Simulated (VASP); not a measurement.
# LaPt3 (Pm-3m) in VASP: a series of runs

Runs on LaPt3. Level: PBEsol. Tasks: single point.

Everything below comes from runs of VASP 6.6.1. Logs are shortened: lines on timing, memory, paths and dates and some standing lists are left out, and cuts for length are marked.

## Step 1: The cell of the first run

Symmetry: Pm-3m, No. 221, cubic system. The conventional cell has a = 4.074 Å, b = 4.074 Å, c = 4.074 Å, α = 90.00°, β = 90.00°, γ = 90.00°. Within 3.8 Å of La (site symmetry m-3m) lie 12 Pt at 2.88 Å. Within 3.8 Å of Pt (site symmetry 4/mmm) lie 4 La at 2.88 Å and 8 Pt at 2.88 Å.

## Step 2: Single point, PBEsol

INCAR reads:

```
SYSTEM = LaPt3
PREC = Accurate ; ENCUT = 500
EDIFF = 1E-6 ; ISMEAR = 1
SIGMA = 0.15 ; LREAL = .FALSE.
LASPH = .TRUE. ; NELM = 200
ALGO = Normal ; ISIF = 2
LWAVE = .FALSE. ; LCHARG = .TRUE.
GGA = PS ; LELF = .TRUE.
LVHAR = .TRUE. ; NBANDS = 28
GGA_COMPAT = .FALSE. ; LMAXMIX = 6
```

KPOINTS reads:

```
Automatic mesh
0
G
  5 5 5
  0 0 0
```

POSCAR reads:

```
LaPt3
1.0
    4.0745000000      0.0000000000      0.0000000000
    0.0000000000      4.0745000000      0.0000000000
    0.0000000000      0.0000000000      4.0745000000
La Pt
1 3
Direct
    0.0000000000      0.0000000000      0.0000000000
    0.0000000000      0.5000000000      0.5000000000
    0.5000000000      0.0000000000      0.5000000000
    0.5000000000      0.5000000000      0.0000000000
```

Potentials or basis: VASP PAW PBE potentials, release 64 (La, Pt).

Command:

```console
cat potpaw_PBE.64/La/POTCAR potpaw_PBE.64/Pt/POTCAR > POTCAR
mpirun -np 1 vasp_std > vasp.out
```

OUTCAR:

```text
SYSTEM = LaPt3
   PREC = Accurate
   ENCUT = 500
   EDIFF = 1E-6
   ISMEAR = 1
   LREAL = .FALSE.
   LASPH = .TRUE.
   NELM = 200
   ISIF = 2
   GGA = PS

 ion  position               nearest neighbor table
   1  0.000  0.000  0.000-   2 2.88   3 2.88   4 2.88   2 2.88   3 2.88   2 2.88   4 2.88   2 2.88
                             3 2.88   4 2.88   3 2.88   4 2.88
   2  0.000  0.500  0.500-   1 2.88   3 2.88   4 2.88   1 2.88   4 2.88   1 2.88   3 2.88   1 2.88
                             3 2.88   4 2.88   4 2.88   3 2.88
   3  0.500  0.000  0.500-   1 2.88   2 2.88   4 2.88   1 2.88   4 2.88   2 2.88   4 2.88   4 2.88
                             1 2.88   2 2.88   1 2.88   2 2.88
   4  0.500  0.500  0.000-   1 2.88   2 2.88   3 2.88   2 2.88   3 2.88   1 2.88   3 2.88   3 2.88
                             1 2.88   2 2.88   2 2.88   1 2.88

  LATTYP: Found a simple cubic cell.
 ALAT       =     4.0745000000

  Lattice vectors:

 A1 = (   4.0745000000,   0.0000000000,   0.0000000000)
 A2 = (   0.0000000000,   4.0745000000,   0.0000000000)
 A3 = (   0.0000000000,   0.0000000000,   4.0745000000)

Analysis of symmetry for initial positions (statically):
=====================================================================
 Subroutine PRICEL returns:
 Original cell was already a primitive cell.

 Routine SETGRP: Setting up the symmetry group for a
 simple cubic supercell.

 Subroutine GETGRP returns: Found 48 space group operations
 (whereof 48 operations were pure point group operations)
 out of a pool of 48 trial point group operations.

The static configuration has the point symmetry O_h .

Analysis of symmetry for dynamics (positions and initial velocities):
=====================================================================
 Subroutine PRICEL returns:
 Original cell was already a primitive cell.

 Routine SETGRP: Setting up the symmetry group for a
 simple cubic supercell.

 Subroutine GETGRP returns: Found 48 space group operations
 (whereof 48 operations were pure point group operations)
 out of a pool of 48 trial point group operations.

The dynamic configuration has the point symmetry O_h .

 Subroutine INISYM returns: Found 48 space group operations
 (whereof 48 operations are pure point group operations),
 and found     1 'primitive' translations

----------------------------------------------------------------------------------------

                                     Primitive cell

  volume of cell :      67.6430

  direct lattice vectors                    reciprocal lattice vectors
     4.074500000  0.000000000  0.000000000     0.245428887  0.000000000  0.000000000
     0.000000000  4.074500000  0.000000000     0.000000000  0.245428887  0.000000000
     0.000000000  0.000000000  4.074500000     0.000000000  0.000000000  0.245428887

  length of vectors
     4.074500000  4.074500000  4.074500000     0.245428887  0.245428887  0.245428887

  position of ions in fractional coordinates (direct lattice)
     0.000000000  0.000000000  0.000000000
     0.000000000  0.500000000  0.500000000
     0.500000000  0.000000000  0.500000000
     0.500000000  0.500000000  0.000000000

  ion indices of the primitive-cell ions
   primitive index   ion index
                 1           1
                 2           2
                 3           3
                 4           4

----------------------------------------------------------------------------------------

 KPOINTS: Automatic mesh

Automatic generation of k-mesh.
 Grid dimensions read from file:
 generate k-points for:    5    5    5

 Generating k-lattice:

  Cartesian coordinates                     Fractional coordinates (reciprocal lattice)
     0.049085777  0.000000000  0.000000000     0.200000000  0.000000000  0.000000000
     0.000000000  0.049085777  0.000000000     0.000000000  0.200000000  0.000000000
     0.000000000  0.000000000  0.049085777     0.000000000  0.000000000  0.200000000

  Length of vectors
     0.049085777  0.049085777  0.049085777

  Shift w.r.t. Gamma in fractional coordinates (k-lattice)
     0.000000000  0.000000000  0.000000000

 Subroutine IBZKPT returns following result:
 ===========================================

 Found     10 irreducible k-points:

 Following reciprocal coordinates:
            Coordinates               Weight
  0.000000  0.000000  0.000000      1.000000
  0.200000  0.000000  0.000000      6.000000
  0.400000  0.000000  0.000000      6.000000
  0.200000  0.200000  0.000000     12.000000
  0.400000  0.200000  0.000000     24.000000
  0.400000  0.400000  0.000000     12.000000
  0.200000  0.200000  0.200000      8.000000
  0.400000  0.200000  0.200000     24.000000
  0.400000  0.400000  0.200000     24.000000
  0.400000  0.400000  0.400000      8.000000
   k-points           NKPTS =     10   k-points in BZ     NKDIM =     10   number of bands    NBANDS=     28
   number of dos      NEDOS =    301   number of ions     NIONS =      4
   total plane-waves  NPLWV =  27000
   dimension x,y,z NGX =    30 NGY =   30 NGZ =   30
   dimension x,y,z NGXF=    60 NGYF=   60 NGZF=   60
   ions per type =               1   3
   NGX,Y,Z   is equivalent  to a cutoff of  12.24, 12.24, 12.24 a.u.
   NGXF,Y,Z  is equivalent  to a cutoff of  24.48, 24.48, 24.48 a.u.
 SYSTEM =  LaPt3
   PREC   = accura    normal or accurate (medium, high low for compatibility)
   ISTART =      0    job   : 0-new  1-cont  2-samecut
   ICHARG =      2    charge: 1-file 2-atom 10-const
   ISPIN  =      1    spin polarized calculation?
   LNONCOLLINEAR =      F non collinear calculations
   LSORBIT =      F    spin-orbit coupling
   LASPH  =      T    aspherical Exc in radial PAW
   ENCUT  =  500.0 eV  36.75 Ry    6.06 a.u.   7.43  7.43  7.43*2*pi/ulx,y,z
   NELM   =    200;   NELMIN=  2; NELMDL= -5     # of ELM steps
   EDIFF  = 0.1E-05   stopping-criterion for ELM
   LREAL  =      F    real-space projection
   EDIFFG = 0.1E-04   stopping-criterion for IOM
   NSW    =      0    number of steps for IOM
   IBRION =     -1    ionic relax: 0-MD 1-quasi-New 2-CG
   NFREE  =      0    steps in history (QN), initial steepest desc. (CG)
   ISIF   =      2    stress and relaxation
   ISYM   =      2    0-nonsym 1-usesym 2-fastsym
   POTIM  = 0.5000    time-step for ionic-motion
   TEBEG  =    0.0;   TEEND  =   0.0 temperature during run
   PSTRESS=    0.0 pullay stress
   NELECT =      41.0000    total number of electrons
   NUPDOWN=      -1.0000    fix difference up-down
   EMIN   =  10.00;   EMAX   =-10.00  energy-range for DOS
   EFERMI =   0.00;   METHOD = LEGACY
   ISMEAR =     1;   SIGMA  =   0.15  broadening in eV -4-tet -1-fermi 0-gaus
   EFERMI_NEDOS =   21; number of points for ismear=-14 and -15
   IALGO  =     38    algorithm
   IMIX   =      4    mixing-type and parameters
     AMIX     =   0.40;   BMIX     =  1.00
     AMIX_MAG =   1.60;   BMIX_MAG =  1.00
  volume/ion in A,a.u.               =      16.91       114.12
  Fermi-wavevector in a.u.,A,eV,Ry     =   1.385464  2.618147 26.116512  1.919509
  Thomas-Fermi vector in A             =   2.509871
   LORBIT       =      0    0 simple, 1 ext, 2 COOP (PROOUT), +10 PAW based schemes
   GGA     = PS    functional components
   LHFCALC =     F    Hartree Fock is set to
   AEXX    =    0.0000 exact exchange contribution
   IVDW    =     0    specifies the selected vdW correction
   LEPSILON=     F    determine dielectric tensor
   LRPA    =     F    only Hartree local field effects (RPA)
 non-spin polarized calculation
 Methfessel and Paxton  Order N= 1 SIGMA  =   0.15
  energy-cutoff  :      500.00
  volume of cell :       67.64
 maximum number of plane-waves:      1743
 NGX is ok and might be reduce to    30
   NGX = 15   NGY = 15   NGZ = 15

 number of electron      40.9999991 magnetization

 Free energy of the ion-electron system (eV)
  ---------------------------------------------------
  ext. energy  EPLUGINS =         0.00000000
  ---------------------------------------------------
  free energy    TOTEN  =       -29.32287571 eV

  energy without entropy =      -29.31703296  energy(sigma->0) =      -29.32092813

 E-fermi :  11.5343     XC(G=0): -13.0479

 val. band max:       11.5220669618   @ k =   0.4000   0.4000   0.2000
 cond. band min:      11.7608937485   @ k =   0.0000   0.0000   0.0000
 fundamental gap:      0.2388267867
 Fermi energy:        11.5342517504

 k-point     1 :       0.0000    0.0000    0.0000
  band No.  band energies     occupation
      1     -19.4686      2.00000
      2      -3.3929      2.00000
      3      -3.3929      2.00000
      4      -3.3929      2.00000
      5       3.4641      2.00000
      6       5.2405      2.00000
[... 20 lines left out ...]
     27      15.5745      0.00000
     28      15.6236      0.00000

 k-point     2 :       0.2000    0.0000    0.0000
  band No.  band energies     occupation
      1     -19.4462      2.00000
      2      -3.7551      2.00000
      3      -3.4455      2.00000
      4      -3.4455      2.00000
      5       4.0611      2.00000
      6       5.6407      2.00000
[... 20 lines left out ...]
     27      15.4901      0.00000
     28      15.6950      0.00000

 k-point     3 :       0.4000    0.0000    0.0000
  band No.  band energies     occupation
      1     -19.4097      2.00000
      2      -4.2583      2.00000
      3      -3.5279      2.00000
      4      -3.5279      2.00000
      5       5.3281      2.00000
      6       6.4927      2.00000
[... 20 lines left out ...]
     27      15.6706      0.00000
     28      15.8877      0.00000

 k-point     4 :       0.2000    0.2000    0.0000
  band No.  band energies     occupation
      1     -19.4277      2.00000
      2      -3.8396      2.00000
      3      -3.6509      2.00000
      4      -3.4932      2.00000
      5       4.5521      2.00000
      6       5.8640      2.00000
[... 144 lines left out ...]
     27      15.7923      0.00000
     28      15.8264      0.00000

 k-point     9 :       0.4000    0.4000    0.2000
  band No.  band energies     occupation
      1     -19.3748      2.00000
      2      -4.0061      2.00000
      3      -3.9218      2.00000
      4      -3.6800      2.00000
      5       5.7049      2.00000
      6       6.1083      2.00000
[... 20 lines left out ...]
     27      15.7059      0.00000
     28      15.8266      0.00000

 k-point    10 :       0.4000    0.4000    0.4000
  band No.  band energies     occupation
      1     -19.3708      2.00000
      2      -3.8749      2.00000
      3      -3.7738      2.00000
      4      -3.7738      2.00000
      5       5.2247      2.00000
      6       5.3606      2.00000
[... 20 lines left out ...]
     27      15.7211      0.00000
     28      15.7860      0.00000

------------------------ aborting loop because EDIFF is reached ----------------------------------------

  FORCE on cell =-STRESS in cart. coord.  units (eV):
  Direction    XX          YY          ZZ          XY          YZ          ZX
  --------------------------------------------------------------------------------------
  -------------------------------------------------------------------------------------
  Total        5.8164865      5.8164865      5.8164865      0.0000000      0.0000000      0.0000000
  in kB      137.7679960    137.7679960    137.7679960      0.0000000      0.0000000      0.0000000
  external PRESSURE =     137.7679960 kB  Pullay stress =       0.0000000 kB

 VOLUME and BASIS-vectors are now :
 -----------------------------------------------------------------------------
  energy-cutoff  :      500.00
  volume of cell :       67.64
      direct lattice vectors                 reciprocal lattice vectors
     4.074500000  0.000000000  0.000000000     0.245428887  0.000000000  0.000000000
     0.000000000  4.074500000  0.000000000     0.000000000  0.245428887  0.000000000
     0.000000000  0.000000000  4.074500000     0.000000000  0.000000000  0.245428887

 POSITION                                       TOTAL-FORCE (eV/Angst)
 -----------------------------------------------------------------------------------
      0.00000      0.00000      0.00000         0.000000      0.000000      0.000000
      0.00000      2.03725      2.03725         0.000000      0.000000      0.000000
      2.03725      0.00000      2.03725         0.000000      0.000000      0.000000
      2.03725      2.03725      0.00000         0.000000      0.000000      0.000000
 -----------------------------------------------------------------------------------
    total drift:                                0.000000      0.000000     -0.000000

  FREE ENERGIE OF THE ION-ELECTRON SYSTEM (eV)
  ---------------------------------------------------
  free  energy   TOTEN  =       -29.3228757113 eV

  energy  without entropy=      -29.3170329590  energy(sigma->0) =      -29.32092813
```

Wall time 24 s (1 thread of AMD EPYC 7R43 (Zen 3), shared host); peak memory 0.15 GiB.

Results:

```
Free energy            : -29.3229 eV
Pressure               : 13.8 GPa
Band gap on the k mesh : zero (an odd number of electrons rules out a gap without spin polarisation)
```

Caveat: the cell stands under pressure; the PAW data sets were made with another functional, which shifts forces and pressure a little; spin-orbit coupling is left out, which moves the levels of the heavy elements.

## Step 3: Single point, PBEsol

INCAR reads:

```
PREC = Accurate
ENCUT = 500
EDIFF = 1E-6
ISMEAR = 1
SIGMA = 0.15
LREAL = False
LASPH = True
NELM = 200
ALGO = Normal
ISIF = 2
LWAVE = False
LCHARG = False
GGA = PS
NBANDS = 28
GGA_COMPAT = False
LMAXMIX = 6
```

KPOINTS reads:

```
regular mesh
0
Gamma
  5 5 5
```

POSCAR is that of step 2.

Potentials or basis: VASP PAW PBE potentials, release 64 (La, Pt).

Command:

```console
cat potpaw_PBE.64/La/POTCAR potpaw_PBE.64/Pt/POTCAR > POTCAR
mpirun -np 1 vasp_std > vasp.out
```

It took 23 s on 1 thread of AMD EPYC 7R43 (Zen 3), shared host; peak memory 0.15 GiB.

It converged, with:

| Item | Value |
| --- | --- |
| Free energy | -29.3229 eV |
| Pressure | 13.8 GPa |
| Band gap on the k mesh | zero (an odd number of electrons rules out a gap without spin polarisation) |

Levels at points of the mesh, in eV from the Fermi level:
```csv
k point,band 18,band 19,band 20,band 21,band 22,band 23
"(0.00, 0.00, 0.00)",0.23,0.23,0.23,2.74,2.74,2.74
```

Caveat: the cell stands under pressure; the PAW data sets were made with another functional, which shifts forces and pressure a little; spin-orbit coupling is left out, which moves the levels of the heavy elements.
